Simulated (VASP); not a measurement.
# BeNi (Pm-3m) in VASP: single point with PBEsol

Aim: the single point of BeNi with PBEsol.

Program: VASP 6.6.1. These are calculated values, not measurements. Logs are shortened: lines on timing, memory, paths and dates and some standing lists are left out, and cuts for length are marked.

**1. The cell of the first run**

It takes space group Pm-3m (No. 221, cubic). The conventional cell has a = 2.587 Å, b = 2.587 Å, c = 2.587 Å, α = 90.00°, β = 90.00°, γ = 90.00°. Be (site symmetry m-3m) has 8 Ni at 2.24 Å and 6 Be at 2.59 Å within 3.0 Å. Ni (site symmetry m-3m) has 8 Be at 2.24 Å and 6 Ni at 2.59 Å within 3.0 Å.

**2. Single point, PBEsol**

INCAR reads:

```
PREC     = Accurate       # precision mode
ENCUT    = 600            # plane-wave cutoff, eV
EDIFF    = 1E-6           # SCF threshold, eV
ISMEAR   = 0              # smearing method
SIGMA    = 0.15           # smearing width, eV
LREAL    = F              # projectors in reciprocal space
LASPH    = T              # aspherical terms in the spheres
NELM     = 120            # most SCF steps
ALGO     = Normal         # electronic algorithm
ISIF     = 2              # what is computed and relaxed
LWAVE    = F              # write WAVECAR
LCHARG   = T              # write CHGCAR
GGA      = PS             # functional
LELF     = T              # ELF
LVHAR    = T            
NBANDS   = 13             # bands
GGA_COMPAT= F
```

KPOINTS reads:

```
regular mesh
0
Gamma
  18 18 18
```

POSCAR reads:

```
BeNi
1.0
    2.5869995900      0.0000000000      0.0000000000
    0.0000000000      2.5869995900      0.0000000000
    0.0000000000      0.0000000000      2.5869995900
Be Ni
1 1
Direct
    0.0000000000      0.0000000000      0.0000000000
    0.5000000000      0.5000000000      0.5000000000
```

Potentials or basis: VASP PAW PBE potentials, release 64 (Be, Ni).

Started as:

```console
$ cat potpaw_PBE.64/Be/POTCAR potpaw_PBE.64/Ni/POTCAR > POTCAR
$ mpirun -np 1 vasp_std > vasp.out
```

OUTCAR:

```text
PREC = Accurate
   ENCUT = 600
   EDIFF = 1E-6
   ISMEAR = 0
   LREAL = F
   LASPH = T
   NELM = 120
   ISIF = 2
   GGA = PS

 ion  position               nearest neighbor table
   1  0.000  0.000  0.000-   2 2.24   2 2.24   2 2.24   2 2.24   2 2.24   2 2.24   2 2.24   2 2.24

   2  0.500  0.500  0.500-   1 2.24   1 2.24   1 2.24   1 2.24   1 2.24   1 2.24   1 2.24   1 2.24

  LATTYP: Found a simple cubic cell.
 ALAT       =     2.5869995900

  Lattice vectors:

 A1 = (   2.5869995900,   0.0000000000,   0.0000000000)
 A2 = (   0.0000000000,   2.5869995900,   0.0000000000)
 A3 = (   0.0000000000,   0.0000000000,   2.5869995900)

Analysis of symmetry for initial positions (statically):
=====================================================================
 Subroutine PRICEL returns:
 Original cell was already a primitive cell.

 Routine SETGRP: Setting up the symmetry group for a
 simple cubic supercell.

 Subroutine GETGRP returns: Found 48 space group operations
 (whereof 48 operations were pure point group operations)
 out of a pool of 48 trial point group operations.

The static configuration has the point symmetry O_h .

Analysis of symmetry for dynamics (positions and initial velocities):
=====================================================================
 Subroutine PRICEL returns:
 Original cell was already a primitive cell.

 Routine SETGRP: Setting up the symmetry group for a
 simple cubic supercell.

 Subroutine GETGRP returns: Found 48 space group operations
 (whereof 48 operations were pure point group operations)
 out of a pool of 48 trial point group operations.

The dynamic configuration has the point symmetry O_h .

 Subroutine INISYM returns: Found 48 space group operations
 (whereof 48 operations are pure point group operations),
 and found     1 'primitive' translations

----------------------------------------------------------------------------------------

                                     Primitive cell

  volume of cell :      17.3137

  direct lattice vectors                    reciprocal lattice vectors
     2.586999590  0.000000000  0.000000000     0.386548187  0.000000000  0.000000000
     0.000000000  2.586999590  0.000000000     0.000000000  0.386548187  0.000000000
     0.000000000  0.000000000  2.586999590     0.000000000  0.000000000  0.386548187

  length of vectors
     2.586999590  2.586999590  2.586999590     0.386548187  0.386548187  0.386548187

  position of ions in fractional coordinates (direct lattice)
     0.000000000  0.000000000  0.000000000
     0.500000000  0.500000000  0.500000000

  ion indices of the primitive-cell ions
   primitive index   ion index
                 1           1
                 2           2

----------------------------------------------------------------------------------------

 KPOINTS: regular mesh

Automatic generation of k-mesh.
 Grid dimensions read from file:
 generate k-points for:   18   18   18

 Generating k-lattice:

  Cartesian coordinates                     Fractional coordinates (reciprocal lattice)
     0.021474899  0.000000000  0.000000000     0.055555556  0.000000000  0.000000000
     0.000000000  0.021474899  0.000000000     0.000000000  0.055555556  0.000000000
     0.000000000  0.000000000  0.021474899     0.000000000  0.000000000  0.055555556

  Length of vectors
     0.021474899  0.021474899  0.021474899

  Shift w.r.t. Gamma in fractional coordinates (k-lattice)
     0.000000000  0.000000000  0.000000000

 Subroutine IBZKPT returns following result:
 ===========================================

 Found    220 irreducible k-points:

 Following reciprocal coordinates:
            Coordinates               Weight
  0.000000  0.000000  0.000000      1.000000
  0.055556  0.000000  0.000000      6.000000
  0.111111  0.000000  0.000000      6.000000
  0.166667  0.000000  0.000000      6.000000
  0.222222  0.000000  0.000000      6.000000
  0.277778  0.000000  0.000000      6.000000
[... 16 lines left out ...]
  0.277778  0.111111  0.000000     24.000000
  0.333333  0.111111  0.000000     24.000000
 [... further k-points ...]
   k-points           NKPTS =    220   k-points in BZ     NKDIM =    220   number of bands    NBANDS=     13
   number of dos      NEDOS =    301   number of ions     NIONS =      2
   total plane-waves  NPLWV =  13824
   dimension x,y,z NGX =    24 NGY =   24 NGZ =   24
   dimension x,y,z NGXF=    48 NGYF=   48 NGZF=   48
   ions per type =               1   1
   NGX,Y,Z   is equivalent  to a cutoff of  15.42, 15.42, 15.42 a.u.
   NGXF,Y,Z  is equivalent  to a cutoff of  30.85, 30.85, 30.85 a.u.
 SYSTEM =  unknown system
   PREC   = accura    normal or accurate (medium, high low for compatibility)
   ISTART =      0    job   : 0-new  1-cont  2-samecut
   ICHARG =      2    charge: 1-file 2-atom 10-const
   ISPIN  =      1    spin polarized calculation?
   LNONCOLLINEAR =      F non collinear calculations
   LSORBIT =      F    spin-orbit coupling
   LASPH  =      T    aspherical Exc in radial PAW
   ENCUT  =  600.0 eV  44.10 Ry    6.64 a.u.   5.17  5.17  5.17*2*pi/ulx,y,z
   NELM   =    120;   NELMIN=  2; NELMDL= -5     # of ELM steps
   EDIFF  = 0.1E-05   stopping-criterion for ELM
   LREAL  =      F    real-space projection
   EDIFFG = 0.1E-04   stopping-criterion for IOM
   NSW    =      0    number of steps for IOM
   IBRION =     -1    ionic relax: 0-MD 1-quasi-New 2-CG
   NFREE  =      0    steps in history (QN), initial steepest desc. (CG)
   ISIF   =      2    stress and relaxation
   ISYM   =      2    0-nonsym 1-usesym 2-fastsym
   POTIM  = 0.5000    time-step for ionic-motion
   TEBEG  =    0.0;   TEEND  =   0.0 temperature during run
   PSTRESS=    0.0 pullay stress
   NELECT =      12.0000    total number of electrons
   NUPDOWN=      -1.0000    fix difference up-down
   EMIN   =  10.00;   EMAX   =-10.00  energy-range for DOS
   EFERMI =   0.00;   METHOD = LEGACY
   ISMEAR =     0;   SIGMA  =   0.15  broadening in eV -4-tet -1-fermi 0-gaus
   EFERMI_NEDOS =   21; number of points for ismear=-14 and -15
   IALGO  =     38    algorithm
   IMIX   =      4    mixing-type and parameters
     AMIX     =   0.40;   BMIX     =  1.00
     AMIX_MAG =   1.60;   BMIX_MAG =  1.00
  volume/ion in A,a.u.               =       8.66        58.42
  Fermi-wavevector in a.u.,A,eV,Ry     =   1.448790  2.737817 28.558541  2.098994
  Thomas-Fermi vector in A             =   2.566591
   LORBIT       =      0    0 simple, 1 ext, 2 COOP (PROOUT), +10 PAW based schemes
   GGA     = PS    functional components
   LHFCALC =     F    Hartree Fock is set to
   AEXX    =    0.0000 exact exchange contribution
   IVDW    =     0    specifies the selected vdW correction
   LEPSILON=     F    determine dielectric tensor
   LRPA    =     F    only Hartree local field effects (RPA)
 non-spin polarized calculation
 Gauss-broadening in eV      SIGMA  =   0.15
  energy-cutoff  :      600.00
  volume of cell :       17.31
 maximum number of plane-waves:       597
 NGX is ok and might be reduce to    24
   NGX = 11   NGY = 11   NGZ = 11

 number of electron      12.0000004 magnetization

 Free energy of the ion-electron system (eV)
  ---------------------------------------------------
  ext. energy  EPLUGINS =         0.00000000
  ---------------------------------------------------
  free energy    TOTEN  =       -11.12128423 eV

  energy without entropy =      -11.11021106  energy(sigma->0) =      -11.11574764

 E-fermi :   9.1624     XC(G=0): -12.6354

 val. band max:        9.1601367664   @ k =   0.5000   0.1111   0.1111
 cond. band min:       9.1679092336   @ k =   0.5000   0.2222   0.1111
 fundamental gap:      0.0077724672
 Fermi energy:         9.1623712122

 k-point     1 :       0.0000    0.0000    0.0000
  band No.  band energies     occupation
      1      -1.3094      2.00000
      2       5.4987      2.00000
      3       5.4987      2.00000
      4       7.8249      2.00000
      5       7.8249      2.00000
      6       7.8249      2.00000
      7      16.1599      0.00000
      8      16.1599      0.00000
      9      16.1599      0.00000
     10      23.5102      0.00000
     11      23.5102      0.00000
     12      30.0570      0.00000
     13      37.5487      0.00000

 k-point     2 :       0.0556    0.0000    0.0000
  band No.  band energies     occupation
      1      -1.2464      2.00000
      2       5.5059      2.00000
      3       5.5112      2.00000
      4       7.7868      2.00000
      5       7.7868      2.00000
      6       7.8274      2.00000
      7      15.7540      0.00000
      8      16.2604      0.00000
      9      16.2604      0.00000
     10      23.5247      0.00000
     11      23.9557      0.00000
     12      30.0632      0.00000
     13      36.9647      0.00000

 k-point     3 :       0.1111    0.0000    0.0000
  band No.  band energies     occupation
      1      -1.0587      2.00000
      2       5.5229      2.00000
      3       5.5472      2.00000
      4       7.6804      2.00000
      5       7.6804      2.00000
      6       7.8348      2.00000
      7      14.7712      0.00000
      8      16.5540      0.00000
      9      16.5540      0.00000
     10      23.5680      0.00000
     11      25.0249      0.00000
     12      30.0977      0.00000
     13      35.4759      0.00000
[... 305 lines left out ...]
 k-point    23 :       0.2778    0.1111    0.0000
  band No.  band energies     occupation
      1       0.4354      2.00000
      2       5.4887      2.00000
      3       5.7962      2.00000
      4       7.0313      2.00000
      5       7.1943      2.00000
      6       7.7713      2.00000
      7      11.3722      0.00000
      8      16.9960      0.00000
      9      18.6148      0.00000
     10      25.0527      0.00000
     11      26.8194      0.00000
     12      28.9612      0.00000
     13      30.4194      0.00000

 k-point    24 :       0.3333    0.1111    0.0000
  band No.  band energies     occupation
      1       1.0332      2.00000
      2       5.2665      2.00000
      3       5.8788      2.00000
      4       6.9215      2.00000
      5       7.0437      2.00000
      6       7.7895      2.00000
      7      10.4242      0.00000
      8      17.7098      0.00000
      9      19.3565      0.00000
     10      24.9670      0.00000
     11      25.9299      0.00000
     12      28.9634      0.00000
     13      29.2486      0.00000

 [... further k-points ...]

------------------------ aborting loop because EDIFF is reached ----------------------------------------

  FORCE on cell =-STRESS in cart. coord.  units (eV):
  Direction    XX          YY          ZZ          XY          YZ          ZX
  --------------------------------------------------------------------------------------
  -------------------------------------------------------------------------------------
  Total       -0.0702283     -0.0702283     -0.0702283      0.0000000      0.0000000      0.0000000
  in kB       -6.4988092     -6.4988092     -6.4988092      0.0000000      0.0000000      0.0000000
  external PRESSURE =      -6.4988092 kB  Pullay stress =       0.0000000 kB

 VOLUME and BASIS-vectors are now :
 -----------------------------------------------------------------------------
  energy-cutoff  :      600.00
  volume of cell :       17.31
      direct lattice vectors                 reciprocal lattice vectors
     2.586999590  0.000000000  0.000000000     0.386548187  0.000000000  0.000000000
     0.000000000  2.586999590  0.000000000     0.000000000  0.386548187  0.000000000
     0.000000000  0.000000000  2.586999590     0.000000000  0.000000000  0.386548187

 POSITION                                       TOTAL-FORCE (eV/Angst)
 -----------------------------------------------------------------------------------
      0.00000      0.00000      0.00000         0.000000      0.000000      0.000000
      1.29350      1.29350      1.29350         0.000000      0.000000      0.000000
 -----------------------------------------------------------------------------------
    total drift:                                0.000000     -0.000000     -0.000000

  FREE ENERGIE OF THE ION-ELECTRON SYSTEM (eV)
  ---------------------------------------------------
  free  energy   TOTEN  =       -11.1212842278 eV

  energy  without entropy=      -11.1102110617  energy(sigma->0) =      -11.11574764
```

It took 55 s on 1 thread of Intel Xeon 8481C, shared host; peak memory 0.19 GiB.

What came out:

```yaml
Free_energy: -11.1213 eV
Pressure: -0.6 GPa
Band_gap_on_the_k_mesh: zero (bands 6 and 7 overlap by 6.47 eV)
```

Levels at points of the mesh, in eV from the Fermi level:
```csv
k point,band 2,band 3,band 4,band 5,band 6,band 7,band 8,band 9,band 10,band 11
"(0.00, 0.00, 0.00)",-3.66,-3.66,-1.34,-1.34,-1.34,7.00,7.00,7.00,14.35,14.35
"(0.50, 0.00, 0.00)",-4.96,-3.23,-2.38,-2.38,-1.25,0.00,11.74,11.74,15.08,16.85
"(0.50, 0.50, 0.00)",-3.34,-2.14,-2.14,-1.99,-1.99,-0.76,4.98,6.02,12.08,19.41
"(0.50, 0.50, 0.50)",-4.70,-4.70,-0.71,-0.71,5.71,5.71,5.71,6.15,6.15,6.15
```

Caveat: the PAW data sets were made with another functional, which shifts forces and pressure a little. Spin polarisation is off, so any magnetic state and its effect on volume and gap are missing.
